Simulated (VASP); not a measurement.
# BP in VASP: how settings move the PBE single point

The PBE single point of BP in the zincblende structure is repeated with altered inputs. Which of them can be trusted?

The runs shown are made with VASP 6.6.1. PAW datasets, plane waves. Calculated at 0 K for a non-magnetic (in the reference) cell.

**Experimental background.**

Cubic BP has the zinc-blende structure ($F\bar{4}3m$), in which each atom forms four short, strong and only weakly polar covalent bonds, making the crystal stiff and its thermal expansion small.

X-ray diffraction gives a lattice parameter of $4.534\ \text{Å}$ for crystals grown from boron dissolved in nickel [1], $4.5356 \pm 0.0009\ \text{Å}$ for powder made by magnesium reduction of $\mathrm{BPO_4}$ [1], and $4.535 \pm 0.001\ \text{Å}$ for a polycrystalline bulk sintered at high pressure and recovered [2]. A metal-flux-grown single crystal gives larger values, $4.5383 \pm 0.0008\ \text{Å}$ at $100\ \text{K}$ and $4.5399 \pm 0.0008\ \text{Å}$ at $300\ \text{K}$ [3]. The full spread, about $0.006\ \text{Å}$, exceeds the change between those two temperatures. Zero-point expansion, absent from a static calculation, is larger still, roughly $0.01\ \text{Å}$. The linear expansion coefficient at room temperature is $(3.2 \pm 0.2) \times 10^{-6}\ \text{K}^{-1}$, from a fit to combined single-crystal X-ray and powder neutron data [3].

The stiffness of the network was measured at $300\ \text{K}$ by compression in neon up to $55\ \text{GPa}$. A Vinet fit to single-crystal data gives $B_0 = 179 \pm 1\ \text{GPa}$ and $B_0' = 3.3 \pm 0.1$ [4]. A Murnaghan fit to two powders and one single crystal together, with the zero-pressure cell volume fixed at $93.45\ \text{Å}^3$, gives $174 \pm 2\ \text{GPa}$ and $3.2 \pm 0.2$ [1]. The form of equation is unlikely to explain the difference, since three forms gave nearly equal results for the single-crystal data [4]. Earlier elastic measurements, quoted in both papers, gave $173\ \text{GPa}$ [1, 4].

Nanoindentation of the sintered bulk yields an isotropic Young's modulus of $362 \pm 36\ \text{GPa}$ and a shear modulus of $157 \pm 16\ \text{GPa}$ [2]. Both rest on a Poisson's ratio of $0.15$, estimated from an earlier experimental bulk modulus of $174\ \text{GPa}$ [2].

The slight polarity of the bonds splits the zone-centre optical mode. In the ambient Raman spectrum the TO component is a very weak band at $794\ \text{cm}^{-1}$ [1]. Nonlinear fits to data taken in neon give zero-pressure slopes of $5.77$ (TO) and $5.38\ \text{cm}^{-1}\,\text{GPa}^{-1}$ (LO) [1]; an earlier LO value, measured in methanol-ethanol and quoted there, is $4.89\ \text{cm}^{-1}\,\text{GPa}^{-1}$ [1]. With $B_0 = 174\ \text{GPa}$, the mode Grüneisen parameters are $1.26$ (TO) and $1.13$ (LO) [1]. The abstract of the same paper prints $1.16$ and $1.04$ [1], but the fitted slopes reproduce the former pair.

Sources

[1] "Boron phosphide under pressure: in situ study by Raman scattering and X-ray diffraction" (2015, arXiv:1505.05714)
[2] "Mechanical properties of boron phosphides" (2019, arXiv:1901.06272)
[3] "Thermal expansion coefficients of high thermal conducting BAs and BP materials" (2019, arXiv:1906.04101)
[4] "Equation of state of single-crystal cubic boron phosphide" (2014, arXiv:1407.1677)

The runs below aren't set against these values.

**1. The structure to begin with**

The cell comes from an earlier relaxation with r2SCAN in another program. Some of the altered inputs switch spin polarisation on.

The symmetry is F-43m (No. 216, cubic); a = 4.537 Å in the conventional setting, 11.67 Å³ an atom. Around B lie 4 P at 1.96 Å; around P lie 4 B at 1.96 Å.

As a file:

```xyz
2
Lattice="0.0000 2.2683 2.2683 2.2683 0.0000 2.2683 2.2683 2.2683 0.0000" Properties=species:S:1:pos:R:3 pbc="T T T"
B     0.0000    0.0000    0.0000
P     1.1342    1.1342    1.1342
```

**2. Reference**

Contents of INCAR:

```
ENCUT = 520.000000
SIGMA = 0.020000
EDIFF = 1.00e-07
GGA = PE
PREC = Accurate
IBRION = -1
ISIF = 2
ISMEAR = -1
NBANDS = 11
NELM = 120
NSW = 0
LASPH = .TRUE.
LCHARG = .FALSE.
LWAVE = .FALSE.
LREAL = .FALSE.
```

Contents of KPOINTS:

```
KPOINTS created by Atomic Simulation Environment
0
Gamma
10 10 10
0 0 0
```

Contents of POSCAR:

```
B  P
 1.0000000000000000
     0.0000000000000000    2.2683156689213848    2.2683156689213848
     2.2683156689213848    0.0000000000000000    2.2683156689213848
     2.2683156689213848    2.2683156689213848    0.0000000000000000
 B   P
   1   1
Cartesian
  0.0000000000000000  0.0000000000000000  0.0000000000000000
  1.1341578344606922  1.1341578344606922  1.1341578344606922
```

A file KPOINTS_OPT adds named points for the levels; it doesn't enter the self-consistent loop.

Potentials: the recommended PBE PAW datasets, 8 valence electrons.

Run with:

```sh
> mpirun -np 1 vasp_std
```

The closing lines of the self-consistent loop in OSZICAR:

```text
DAV:  12    -0.129303476054E+02   -0.98461E-06   -0.45923E-06  1151   0.105E-02    0.141E-02
DAV:  13    -0.129303474837E+02    0.12169E-06   -0.12500E-07   977   0.231E-03    0.597E-03
DAV:  14    -0.129303475495E+02   -0.65763E-07   -0.43450E-08   580   0.118E-03
   1 F= -.12930348E+02 E0= -.12930348E+02  d E =-.115984E-10
```

It took 8 s on 1 MPI rank of Intel Xeon Platinum 8488C, shared host; peak memory 0.14 GiB.

It gives: energy (σ→0) -12.9303 eV, pressure 1.05 GPa, gap on the mesh 1.24 eV.

**3. Variant 1**

INCAR, as its differences from that of step 2:

```diff
@@ -15 +15,2 @@
 LREAL = .FALSE.
+NELECT = 8.1
```

KPOINTS is that of step 2.

POSCAR is that of step 2.

Run with:

```sh
> mpirun -np 1 vasp_std
```

Printed to the terminal (iteration lines stand in OSZICAR):

```text
POSCAR found type information on POSCAR B P
 POSCAR found :  2 types and       2 ions
 LDA part: xc-table for (Slater+PW92), standard interpolation
 POSCAR, INCAR and KPOINTS ok, starting setup
 FFT: planning ... GRIDC
 FFT: planning ... GRID_SOFT
 FFT: planning ... GRID
 WAVECAR not read
 entering main loop
 the old and the new charge density differ
    0.728E+00
```

OSZICAR:

```text
N       E                     dE             d eps       ncg     rms          rms(c)
DAV:   1     0.121005875676E+02    0.12101E+02   -0.42446E+03  1034   0.676E+02
DAV:   2    -0.120596686295E+02   -0.24160E+02   -0.23399E+02  1323   0.113E+02
DAV:   3    -0.127716723713E+02   -0.71200E+00   -0.70956E+00  1343   0.170E+01
DAV:   4    -0.127748288040E+02   -0.31564E-02   -0.31562E-02  1161   0.127E+00
DAV:   5    -0.127748444712E+02   -0.15667E-04   -0.15668E-04  1286   0.931E-02    0.728E+00
DAV:   6    -0.121334841113E+02    0.64136E+00   -0.14228E+00  1175   0.526E+00    0.393E+00
DAV:   7    -0.120417783365E+02    0.91706E-01   -0.23543E-01  1280   0.244E+00    0.135E+00
DAV:   8    -0.120336215172E+02    0.81568E-02   -0.26206E-02  1215   0.929E-01    0.184E-01
DAV:   9    -0.120338738842E+02   -0.25237E-03   -0.66801E-04  1198   0.179E-01    0.121E-01
DAV:  10    -0.120340317036E+02   -0.15782E-03   -0.22024E-04  1178   0.927E-02    0.328E-02
DAV:  11    -0.120340396927E+02   -0.79891E-05   -0.99841E-06  1329   0.203E-02    0.332E-02
DAV:  12    -0.120340404774E+02   -0.78470E-06   -0.48588E-06  1145   0.107E-02    0.119E-02
DAV:  13    -0.120340403937E+02    0.83654E-07   -0.11856E-07   927   0.231E-03
   1 F= -.12034040E+02 E0= -.12033727E+02  d E =-.626059E-03
```

Parts of OUTCAR:

```text
k-points           NKPTS =     47   k-points in BZ     NKDIM =     47   number of bands    NBANDS=     11

   NELECT =       8.1000    total number of electrons

   dimension x,y,z NGX =    24 NGY =   24 NGZ =   24
   dimension x,y,z NGXF=    48 NGYF=   48 NGZF=   48

  energy-cutoff  :      520.00
  volume of cell :       23.34
      direct lattice vectors                 reciprocal lattice vectors
     0.000000000  2.268315669  2.268315669    -0.220427874  0.220427874  0.220427874
     2.268315669  0.000000000  2.268315669     0.220427874 -0.220427874  0.220427874
     2.268315669  2.268315669  0.000000000     0.220427874  0.220427874 -0.220427874

 k-points in reciprocal lattice and weights: KPOINTS created by Atomic Simulation Env
   0.00000000  0.00000000  0.00000000       0.001
   0.10000000  0.00000000  0.00000000       0.008
   0.20000000  0.00000000  0.00000000       0.008
   0.30000000  0.00000000  0.00000000       0.008
   0.40000000  0.00000000  0.00000000       0.008
   0.50000000  0.00000000  0.00000000       0.004
   0.10000000  0.10000000  0.00000000       0.006
   0.20000000  0.10000000  0.00000000       0.024
[... 39 more k-points ...]

 E-fermi :   9.1735

 k-point     1 :       0.0000    0.0000    0.0000
  band No.  band energies     occupation
      1      -8.0756      2.00000
      2       7.4073      2.00000
      3       7.4073      2.00000
      4       7.4073      2.00000
      5      10.8004      0.00000
      6      10.8004      0.00000
      7      10.8004      0.00000
      8      14.7852      0.00000
      9      18.8430      0.00000
     10      19.5280      0.00000
     11      19.5280      0.00000

 k-point     2 :       0.1000    0.0000    0.0000
  band No.  band energies     occupation
      1      -7.8951      2.00000
      2       6.1012      2.00000
      3       7.1115      2.00000
      4       7.1115      2.00000
      5      11.2098      0.00000
      6      11.2098      0.00000
      7      11.2361      0.00000
      8      15.3051      0.00000
      9      18.8358      0.00000
     10      18.8358      0.00000
     11      19.4167      0.00000

 k-point     3 :       0.2000    0.0000    0.0000
  band No.  band energies     occupation
      1      -7.3604      2.00000
      2       3.7538      2.00000
      3       6.5513      2.00000
      4       6.5513      2.00000
      5      11.4312      0.00000
      6      11.9299      0.00000
      7      11.9299      0.00000
      8      16.4690      0.00000
      9      18.2301      0.00000
     10      18.2301      0.00000
     11      20.2863      0.00000

 k-point     4 :       0.3000    0.0000    0.0000
  band No.  band energies     occupation
      1      -6.5011      2.00000
      2       1.3891      2.00000
      3       6.0618      2.00000
      4       6.0618      2.00000
      5      11.3362      0.00000
      6      12.2555      0.00000
      7      12.2555      0.00000
      8      17.3585      0.00000
      9      18.8095      0.00000
     10      18.8095      0.00000
     11      20.5606      0.00000

[... the tables of k-points 5 to 47 left out ...]

  Total        1.2117844      1.2117844      1.2117844     -0.0000000      0.0000000      0.0000000
  in kB       83.1755056     83.1755056     83.1755056     -0.0000000      0.0000000      0.0000000
  external PRESSURE =      83.1755056 kB  Pullay stress =       0.0000000 kB

 POSITION                                       TOTAL-FORCE (eV/Angst)
 -----------------------------------------------------------------------------------
      0.00000      0.00000      0.00000        -0.000000     -0.000000     -0.000000
      1.13416      1.13416      1.13416         0.000000      0.000000      0.000000
 -----------------------------------------------------------------------------------
    total drift:                                0.000000      0.000000      0.000000

  FREE ENERGIE OF THE ION-ELECTRON SYSTEM (eV)
  ---------------------------------------------------
  free  energy   TOTEN  =       -12.0340403937 eV

  energy  without entropy=      -12.0334143342  energy(sigma->0) =      -12.03372736
```

It took 6.6 s on 1 MPI rank of Intel Xeon Platinum 8488C, shared host; peak memory 0.13 GiB.

Changed: NELECT = 8.1. The run ends normally. Its total energy is on another scale than the reference's; the pressure goes from 1.0 to 8.3 GPa. The pressure of a charged cell depends on the background and is no physical response. The cell is charged, with a uniform background to balance it.

**4. Variant 2**

Contents of INCAR:

```
ENCUT = 520.000000
SIGMA = 0.020000
GGA = PE
PREC = Accurate
IBRION = -1
ISIF = 2
ISMEAR = -1
NBANDS = 11
NSW = 0
LASPH = .TRUE.
LCHARG = .FALSE.
LWAVE = .FALSE.
LREAL = .FALSE.
EDIFF = 1e-06
NELMDL = 0
ISPIN = 2
MAGMOM = -1 -1
NELM = 53
```

KPOINTS is that of step 2.

POSCAR is that of step 2.

Run with:

```sh
> mpirun -np 1 vasp_std
```

Standard output, without the iteration lines:

```text
POSCAR found type information on POSCAR B P
 POSCAR found :  2 types and       2 ions
 LDA part: xc-table for (Slater+PW92), standard interpolation
 POSCAR, INCAR and KPOINTS ok, starting setup
 FFT: planning ... GRIDC
 FFT: planning ... GRID_SOFT
 FFT: planning ... GRID
 WAVECAR not read
 WARNING: random wavefunctions but no delay for mixing, default for NELMDL
 entering main loop
```

OSZICAR:

```text
N       E                     dE             d eps       ncg     rms          rms(c)
DAV:   1     0.106152232827E+02    0.10615E+02   -0.41179E+03  2076   0.663E+02
DAV:   2    -0.123117678856E+02   -0.22927E+02   -0.21970E+02  2678   0.110E+02
DAV:   3    -0.129828136141E+02   -0.67105E+00   -0.66947E+00  2680   0.164E+01
DAV:   4    -0.129856205248E+02   -0.28069E-02   -0.28067E-02  2351   0.121E+00
DAV:   5    -0.129856344864E+02   -0.13962E-04   -0.13962E-04  2549   0.875E-02    0.861E+00
DAV:   6    -0.129527707527E+02    0.32864E-01   -0.13962E+00  2367   0.574E+00    0.444E+00
DAV:   7    -0.128963732871E+02    0.56397E-01   -0.20521E-01  2518   0.252E+00    0.278E+00
DAV:   8    -0.129320114910E+02   -0.35638E-01   -0.21185E-02  2259   0.115E+00    0.123E+00
DAV:   9    -0.129278757481E+02    0.41357E-02   -0.59287E-03  2502   0.422E-01    0.473E-01
DAV:  10    -0.129302062902E+02   -0.23305E-02   -0.73531E-04  2293   0.187E-01    0.130E-01
DAV:  11    -0.129303248446E+02   -0.11855E-03   -0.25337E-04  2305   0.955E-02    0.575E-02
DAV:  12    -0.129303461757E+02   -0.21331E-04   -0.40288E-05  2515   0.418E-02    0.321E-02
DAV:  13    -0.129303460061E+02    0.16954E-06   -0.13888E-06  2163   0.688E-03
   1 F= -.12930346E+02 E0= -.12930346E+02  d E =-.118180E-10  mag=    -0.0004
```

OUTCAR, selected sections:

```text
k-points           NKPTS =     47   k-points in BZ     NKDIM =     47   number of bands    NBANDS=     11

   NELECT =       8.0000    total number of electrons

   dimension x,y,z NGX =    24 NGY =   24 NGZ =   24
   dimension x,y,z NGXF=    48 NGYF=   48 NGZF=   48

  energy-cutoff  :      520.00
  volume of cell :       23.34
      direct lattice vectors                 reciprocal lattice vectors
     0.000000000  2.268315669  2.268315669    -0.220427874  0.220427874  0.220427874
     2.268315669  0.000000000  2.268315669     0.220427874 -0.220427874  0.220427874
     2.268315669  2.268315669  0.000000000     0.220427874  0.220427874 -0.220427874

 k-points in reciprocal lattice and weights: KPOINTS created by Atomic Simulation Env
   0.00000000  0.00000000  0.00000000       0.001
   0.10000000  0.00000000  0.00000000       0.008
   0.20000000  0.00000000  0.00000000       0.008
   0.30000000  0.00000000  0.00000000       0.008
   0.40000000  0.00000000  0.00000000       0.008
   0.50000000  0.00000000  0.00000000       0.004
   0.10000000  0.10000000  0.00000000       0.006
   0.20000000  0.10000000  0.00000000       0.024
[... 39 more k-points ...]

 E-fermi :   7.8257

 k-point     1 :       0.0000    0.0000    0.0000
  band No.  band energies     occupation
      1      -8.0256      1.00000
      2       7.4431      1.00000
      3       7.4431      1.00000
      4       7.4431      1.00000
      5      10.8450      0.00000
      6      10.8450      0.00000
      7      10.8450      0.00000
      8      14.8307      0.00000
      9      18.9599      0.00000
     10      19.5745      0.00000
     11      19.5745      0.00000

 k-point     2 :       0.1000    0.0000    0.0000
  band No.  band energies     occupation
      1      -7.8453      1.00000
      2       6.1404      1.00000
      3       7.1481      1.00000
      4       7.1481      1.00000
      5      11.2535      0.00000
      6      11.2535      0.00000
      7      11.2825      0.00000
      8      15.3508      0.00000
      9      18.8898      0.00000
     10      18.8898      0.00000
     11      19.5292      0.00000

 k-point     3 :       0.2000    0.0000    0.0000
  band No.  band energies     occupation
      1      -7.3113      1.00000
      2       3.7974      1.00000
      3       6.5886      1.00000
      4       6.5886      1.00000
      5      11.4817      0.00000
      6      11.9736      0.00000
      7      11.9736      0.00000
      8      16.5211      0.00000
      9      18.2885      0.00000
     10      18.2885      0.00000
     11      20.3900      0.00000

 k-point     4 :       0.3000    0.0000    0.0000
  band No.  band energies     occupation
      1      -6.4534      1.00000
      2       1.4365      1.00000
      3       6.0993      1.00000
      4       6.0993      1.00000
      5      11.3889      0.00000
      6      12.3025      0.00000
      7      12.3025      0.00000
      8      17.4279      0.00000
      9      18.8663      0.00000
     10      18.8663      0.00000
     11      20.6543      0.00000

[... the tables of k-points 5 to 47 left out ...]

  Total        0.1565085      0.1565085      0.1565085      0.0000000      0.0000000     -0.0000000
  in kB       10.7425695     10.7425695     10.7425695      0.0000000      0.0000000     -0.0000000
  external PRESSURE =      10.7425695 kB  Pullay stress =       0.0000000 kB

 POSITION                                       TOTAL-FORCE (eV/Angst)
 -----------------------------------------------------------------------------------
      0.00000      0.00000      0.00000        -0.000000     -0.000000     -0.000000
      1.13416      1.13416      1.13416         0.000000      0.000000      0.000000
 -----------------------------------------------------------------------------------
    total drift:                                0.000000      0.000000      0.000000

  FREE ENERGIE OF THE ION-ELECTRON SYSTEM (eV)
  ---------------------------------------------------
  free  energy   TOTEN  =       -12.9303460061 eV

  energy  without entropy=      -12.9303460061  energy(sigma->0) =      -12.93034601
```

It took 12 s on 1 MPI rank of Intel Xeon Platinum 8488C, shared host; peak memory 0.15 GiB.

Changed: EDIFF = 1e-06, NELMDL = 0, ISPIN = 2, MAGMOM = -1 -1, NELM = 53. The run ends normally. Against the reference the energy moves by less than 0.1 meV/atom. The run starts with moments and ends with 0.00 μB a cell: no net moment is left.

(Continued in part 2 of 2.)
